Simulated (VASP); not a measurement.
# Li3Ca (I4/mmm) in VASP: a series of runs

Li3Ca is run at these levels: PBEsol; tasks: single point.

All numbers are computed with VASP 6.6.1; they aren't measurements. Logs are shortened: lines on timing, memory, paths and dates and some standing lists are left out, and cuts for length are marked.

## Step 1: The cell of the first run

Symmetry: I4/mmm, No. 139, tetragonal system. Conventional cell: a = 4.665 Å, b = 4.665 Å, c = 9.781 Å, α = 90.00°, β = 90.00°, γ = 90.00°. Li (site symmetry -4m2) has 8 Li at 3.30 to 3.38 Å and 4 Ca at 3.38 Å within 4.3 Å. Within 4.3 Å of Li (site symmetry 4/mmm) lie 4 Ca at 3.30 Å and 8 Li at 3.38 Å. Within 4.3 Å of Ca (site symmetry 4/mmm) lie 12 Li at 3.30 to 3.38 Å.

## Step 2: Single point, PBEsol

File INCAR:

```
SYSTEM = Li3Ca
  PREC = Accurate
  ENCUT = 750
  EDIFF = 1E-6
  ISMEAR = 0
  SIGMA = 0.1
  LREAL = .FALSE.
  LASPH = .TRUE.
  NELM = 120
  ALGO = Normal
  ISIF = 2
  LWAVE = .FALSE.
  LCHARG = .FALSE.
  GGA = PS
  NBANDS = 18
  GGA_COMPAT = .FALSE.
```

File KPOINTS:

```
regular mesh
0
G
  2 2 2
  0 0 0
```

File POSCAR:

```
Li3Ca
1.0
   -2.3324450000      2.3324450000      4.8904950000
    2.3324450000     -2.3324450000      4.8904950000
    2.3324450000      2.3324450000     -4.8904950000
Li Ca
3 1
Direct
    0.7500000000      0.2500000000      0.5000000000
    0.2500000000      0.7500000000      0.5000000000
    0.5000000000      0.5000000000      0.0000000000
    0.0000000000      0.0000000000      0.0000000000
```

Potentials or basis: VASP PAW PBE potentials, release 64 (Li_sv, Ca_sv).

Launch:

```console
> cat potpaw_PBE.64/Li_sv/POTCAR potpaw_PBE.64/Ca_sv/POTCAR > POTCAR
> mpirun -np 1 vasp_std > vasp.out
```

OUTCAR:

```text
SYSTEM = Li3Ca
   PREC = Accurate
   ENCUT = 750
   EDIFF = 1E-6
   ISMEAR = 0
   LREAL = .FALSE.
   LASPH = .TRUE.
   NELM = 120
   ISIF = 2
   GGA = PS

 ion  position               nearest neighbor table
   1  0.750  0.250  0.500-
   2  0.250  0.750  0.500-
   3  0.500  0.500  0.000-
   4  0.000  0.000  0.000-

  LATTYP: Found a body centered tetragonal cell.
 ALAT       =     4.6648900000
 C/A-ratio  =     2.0967246816

  Lattice vectors:

 A1 = (  -2.3324450000,   2.3324450000,   4.8904950000)
 A2 = (   2.3324450000,  -2.3324450000,   4.8904950000)
 A3 = (   2.3324450000,   2.3324450000,  -4.8904950000)

Analysis of symmetry for initial positions (statically):
=====================================================================
 Subroutine PRICEL returns:
 Original cell was already a primitive cell.

 Routine SETGRP: Setting up the symmetry group for a
 body centered tetragonal supercell.

 Subroutine GETGRP returns: Found 16 space group operations
 (whereof 16 operations were pure point group operations)
 out of a pool of 16 trial point group operations.

The static configuration has the point symmetry D_4h.

Analysis of symmetry for dynamics (positions and initial velocities):
=====================================================================
 Subroutine PRICEL returns:
 Original cell was already a primitive cell.

 Routine SETGRP: Setting up the symmetry group for a
 body centered tetragonal supercell.

 Subroutine GETGRP returns: Found 16 space group operations
 (whereof 16 operations were pure point group operations)
 out of a pool of 16 trial point group operations.

The dynamic configuration has the point symmetry D_4h.

 Subroutine INISYM returns: Found 16 space group operations
 (whereof 16 operations are pure point group operations),
 and found     1 'primitive' translations

----------------------------------------------------------------------------------------

                                     Primitive cell

  volume of cell :     106.4230

  direct lattice vectors                    reciprocal lattice vectors
    -2.332445000  2.332445000  4.890495000     0.000000000  0.214367327  0.102239139
[... 66 lines left out ...]
   LASPH  =      T    aspherical Exc in radial PAW
   ENCUT  =  750.0 eV  55.12 Ry    7.42 a.u.  13.17 13.17 13.17*2*pi/ulx,y,z
   NELM   =    120;   NELMIN=  2; NELMDL= -5     # of ELM steps
   EDIFF  = 0.1E-05   stopping-criterion for ELM
   LREAL  =      F    real-space projection
   EDIFFG = 0.1E-04   stopping-criterion for IOM
   NSW    =      0    number of steps for IOM
   IBRION =     -1    ionic relax: 0-MD 1-quasi-New 2-CG
   NFREE  =      0    steps in history (QN), initial steepest desc. (CG)
   ISIF   =      2    stress and relaxation
   ISYM   =      2    0-nonsym 1-usesym 2-fastsym
   POTIM  = 0.5000    time-step for ionic-motion
   TEBEG  =    0.0;   TEEND  =   0.0 temperature during run
   PSTRESS=    0.0 pullay stress
   NELECT =      19.0000    total number of electrons
   NUPDOWN=      -1.0000    fix difference up-down
   EMIN   =  10.00;   EMAX   =-10.00  energy-range for DOS
   EFERMI =   0.00;   METHOD = LEGACY
   ISMEAR =     0;   SIGMA  =   0.10  broadening in eV -4-tet -1-fermi 0-gaus
   EFERMI_NEDOS =   21; number of points for ismear=-14 and -15
   IALGO  =     38    algorithm
   IMIX   =      4    mixing-type and parameters
     AMIX     =   0.40;   BMIX     =  1.00
     AMIX_MAG =   1.60;   BMIX_MAG =  1.00
  volume/ion in A,a.u.               =      26.61       179.54
  Fermi-wavevector in a.u.,A,eV,Ry     =   0.921823  1.741993 11.561652  0.849757
  Thomas-Fermi vector in A             =   2.047282
   LORBIT       =      0    0 simple, 1 ext, 2 COOP (PROOUT), +10 PAW based schemes
   GGA     = PS    functional components
   LHFCALC =     F    Hartree Fock is set to
   AEXX    =    0.0000 exact exchange contribution
   IVDW    =     0    specifies the selected vdW correction
   LEPSILON=     F    determine dielectric tensor
   LRPA    =     F    only Hartree local field effects (RPA)
 non-spin polarized calculation
 Gauss-broadening in eV      SIGMA  =   0.10
  energy-cutoff  :      750.00
  volume of cell :      106.42
 maximum number of plane-waves:      4997
 NGX is ok and might be reduce to    54
   NGX = 27   NGY = 27   NGZ = 27

 number of electron      19.0000002 magnetization

 Free energy of the ion-electron system (eV)
  ---------------------------------------------------
  ext. energy  EPLUGINS =         0.00000000
  ---------------------------------------------------
  free energy    TOTEN  =        -7.88849235 eV

  energy without entropy =       -7.85911133  energy(sigma->0) =       -7.87380184

 E-fermi :   1.0303     XC(G=0):  -7.2449

 val. band max:        0.9022979867   @ k =   0.5000   0.0000   0.0000
 cond. band min:       1.0640214157   @ k =   0.5000   0.5000   0.0000
 fundamental gap:      0.1617234290
 Fermi energy:         1.0303314641

 k-point     1 :       0.0000    0.0000    0.0000
  band No.  band energies     occupation
      1     -45.0629      2.00000
      2     -45.0577      2.00000
      3     -44.8453      2.00000
      4     -40.7888      2.00000
      5     -21.8743      2.00000
      6     -21.8546      2.00000
[... 61 lines left out ...]
      5     -21.8753      2.00000
      6     -21.8549      2.00000
[... 10 lines left out ...]
     17       6.3804      0.00000
     18       7.3172      0.00000

------------------------ aborting loop because EDIFF is reached ----------------------------------------

  FORCE on cell =-STRESS in cart. coord.  units (eV):
  Direction    XX          YY          ZZ          XY          YZ          ZX
  --------------------------------------------------------------------------------------
  -------------------------------------------------------------------------------------
  Total       -0.5400014     -0.5400014     -0.9727726      0.0000000     -0.0000000      0.0000000
  in kB       -8.1296124     -8.1296124    -14.6448962      0.0000000     -0.0000000      0.0000000
  external PRESSURE =     -10.3013737 kB  Pullay stress =       0.0000000 kB

 VOLUME and BASIS-vectors are now :
 -----------------------------------------------------------------------------
  energy-cutoff  :      750.00
  volume of cell :      106.42
      direct lattice vectors                 reciprocal lattice vectors
    -2.332445000  2.332445000  4.890495000     0.000000000  0.214367327  0.102239139
     2.332445000 -2.332445000  4.890495000     0.214367327  0.000000000  0.102239139
     2.332445000  2.332445000 -4.890495000     0.214367327  0.214367327  0.000000000

 POSITION                                       TOTAL-FORCE (eV/Angst)
 -----------------------------------------------------------------------------------
      0.00000      2.33244      2.44525        -0.000000     -0.000000     -0.000000
      2.33244      0.00000      2.44525        -0.000000      0.000000      0.000000
      0.00000      0.00000      4.89049         0.000000      0.000000     -0.000000
      0.00000      0.00000      0.00000         0.000000      0.000000     -0.000000
 -----------------------------------------------------------------------------------
    total drift:                                0.000000      0.000000      0.000000

  FREE ENERGIE OF THE ION-ELECTRON SYSTEM (eV)
  ---------------------------------------------------
  free  energy   TOTEN  =        -7.8884923491 eV

  energy  without entropy=       -7.8591113271  energy(sigma->0) =       -7.87380184
```

OSZICAR:

```text
N       E                     dE             d eps       ncg     rms          rms(c)
DAV:   1     0.144224620317E+03    0.14422E+03   -0.99434E+03   144   0.124E+03
DAV:   2     0.693999076304E+01   -0.13728E+03   -0.13385E+03   156   0.318E+02
DAV:   3    -0.686244373862E+01   -0.13802E+02   -0.13638E+02   278   0.560E+01
DAV:   4    -0.780399840095E+01   -0.94155E+00   -0.93962E+00   174   0.228E+01
DAV:   5    -0.792466558621E+01   -0.12067E+00   -0.12063E+00   220   0.471E+00    0.277E+00
DAV:   6    -0.790290457551E+01    0.21761E-01   -0.21659E-02   192   0.132E+00    0.162E+00
DAV:   7    -0.788803249533E+01    0.14872E-01   -0.31011E-02   216   0.125E+00    0.160E-01
DAV:   8    -0.788845021439E+01   -0.41772E-03   -0.26510E-03   192   0.312E-01    0.697E-02
DAV:   9    -0.788849316639E+01   -0.42952E-04   -0.24999E-04   214   0.123E-01    0.284E-02
DAV:  10    -0.788849316787E+01   -0.14770E-08   -0.33431E-05   216   0.401E-02    0.579E-03
DAV:  11    -0.788849234913E+01    0.81873E-06   -0.13826E-06   190   0.774E-03
   1 F= -.78884923E+01 E0= -.78738018E+01  d E =-.293810E-01
```

stdout:

```text
POSCAR found type information on POSCAR LiCa
 POSCAR found :  2 types and       4 ions
 scaLAPACK will be used
 -----------------------------------------------------------------------------
|                                                                             |
|                                                                             |
|     You enforced a specific xc type in the INCAR file but a different       |
|     I HOPE YOU KNOW WHAT YOU ARE DOING!                                     |
|                                                                             |
 -----------------------------------------------------------------------------

 LDA part: xc-table for (Slater+PW92), standard interpolation
 POSCAR, INCAR and KPOINTS ok, starting setup
 FFT: planning ... GRIDC
 FFT: planning ... GRID_SOFT
 FFT: planning ... GRID
 WAVECAR not read
 entering main loop
```

It took 13 s on 1 thread of Intel Xeon 6975P-C (Granite Rapids), shared host; peak memory 0.37 GiB.

Results:

| Property | Result |
| --- | --- |
| Free energy | -7.8885 eV |
| Pressure | -1.0 GPa |
| Band gap on the k mesh | zero (an odd number of electrons rules out a gap without spin polarisation) |

Caveat: the k points lie up to 0.75 Å⁻¹ apart, too coarse for converged energies and pressures of a metal; the PAW data sets were made with another functional, which shifts forces and pressure a little.

## Step 3: Single point, PBEsol

File INCAR:

```
  PREC = Accurate
  ENCUT = 750
  EDIFF = 1E-6
  ISMEAR = 0
  SIGMA = 0.1
  LREAL = False
  LASPH = True
  NELM = 120
  ALGO = Normal
  ISIF = 2
  LWAVE = False
  LCHARG = False
  GGA = PS
  NBANDS = 18
  GGA_COMPAT = False
```

File KPOINTS:

```
Automatic mesh
0
Gamma
  3 3 3
```

POSCAR is that of step 2.

Potentials or basis: VASP PAW PBE potentials, release 64 (Li_sv, Ca_sv).

Launch:

```console
> cat potpaw_PBE.64/Li_sv/POTCAR potpaw_PBE.64/Ca_sv/POTCAR > POTCAR
> mpirun -np 1 vasp_std > vasp.out
```

Wall time 20 s (1 thread of Intel Xeon 6975P-C (Granite Rapids), shared host); peak memory 0.36 GiB.

It converged, with:

```
Free energy            : -7.8071 eV
Pressure               : -0.2 GPa
Band gap on the k mesh : zero (an odd number of electrons rules out a gap without spin polarisation)
```

Stress tensor (GPa, compression positive):
```
 0.79  0.00  0.00
 0.00  0.79  0.00
 0.00  0.00 -2.08
```

Levels at points of the mesh, in eV from the Fermi level:
| k point | band 5 | band 6 | band 7 | band 8 | band 9 | band 10 | band 11 | band 12 | band 13 | band 14 |
| --- | --- | --- | --- | --- | --- | --- | --- | --- | --- | --- |
| (0.00, 0.00, 0.00) | -22.91 | -22.86 | -22.86 | -3.56 | 1.02 | 1.17 | 1.30 | 1.46 | 1.46 | 2.89 |

Caveat: the k points lie up to 0.50 Å⁻¹ apart, too coarse for converged energies and pressures of a metal; the PAW data sets were made with another functional, which shifts forces and pressure a little.

The gap in the log of VASP goes by the Fermi energy; the results here count the filled bands.